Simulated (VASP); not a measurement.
MgSc, 2 atoms in the cell. The structure is trigonal, space group R-3m (No. 166). The conventional cell has a = 3.525 Å, b = 3.525 Å, c = 13.601 Å, α = 90.00°, β = 90.00°, γ = 120.00°. Mg (site symmetry -3m) is surrounded by 6 Sc at 3.05 Å. Sc (site symmetry -3m) has 6 Mg at 3.05 Å as nearest neighbours. The cell comes from a database or a generator and needn't be the stable form of this composition. The cell isn't the ideal one: Ga replaced by Sc, lengths x 1.110, strained and moved within the space group.

```yaml
Program: VASP 6.6.1
Task: single point
Functional: PBE
Potentials_or_basis: VASP PAW PBE potentials, release 64 (Mg, Sc_sv)
Cutoff: 520 eV
k_mesh: 6 × 6 × 6
Occupations: gaussian, width 0.1 eV
Spin: no spin polarisation
Dipole_correction: no
Further_INCAR_settings: ALGO = Fast; EDIFF = 1e-06; NBANDS = 14
```

Potentials or basis: VASP PAW PBE potentials, release 64 (Mg, Sc_sv).

Command:

```bash
$ cat potpaw_PBE.64/Mg/POTCAR potpaw_PBE.64/Sc_sv/POTCAR > POTCAR
$ mpirun -np 1 vasp_std > vasp.out
```

Hardware: 1 thread of AMD EPYC 9R45 (Zen 5), on a shared host.

Question: Estimate the wall time of this run.

Answer: Wall time 32 s on 1 thread of AMD EPYC 9R45 (Zen 5), on a shared host, peak memory 0.2 GiB. Counts: scf iterations 15, k points 32.
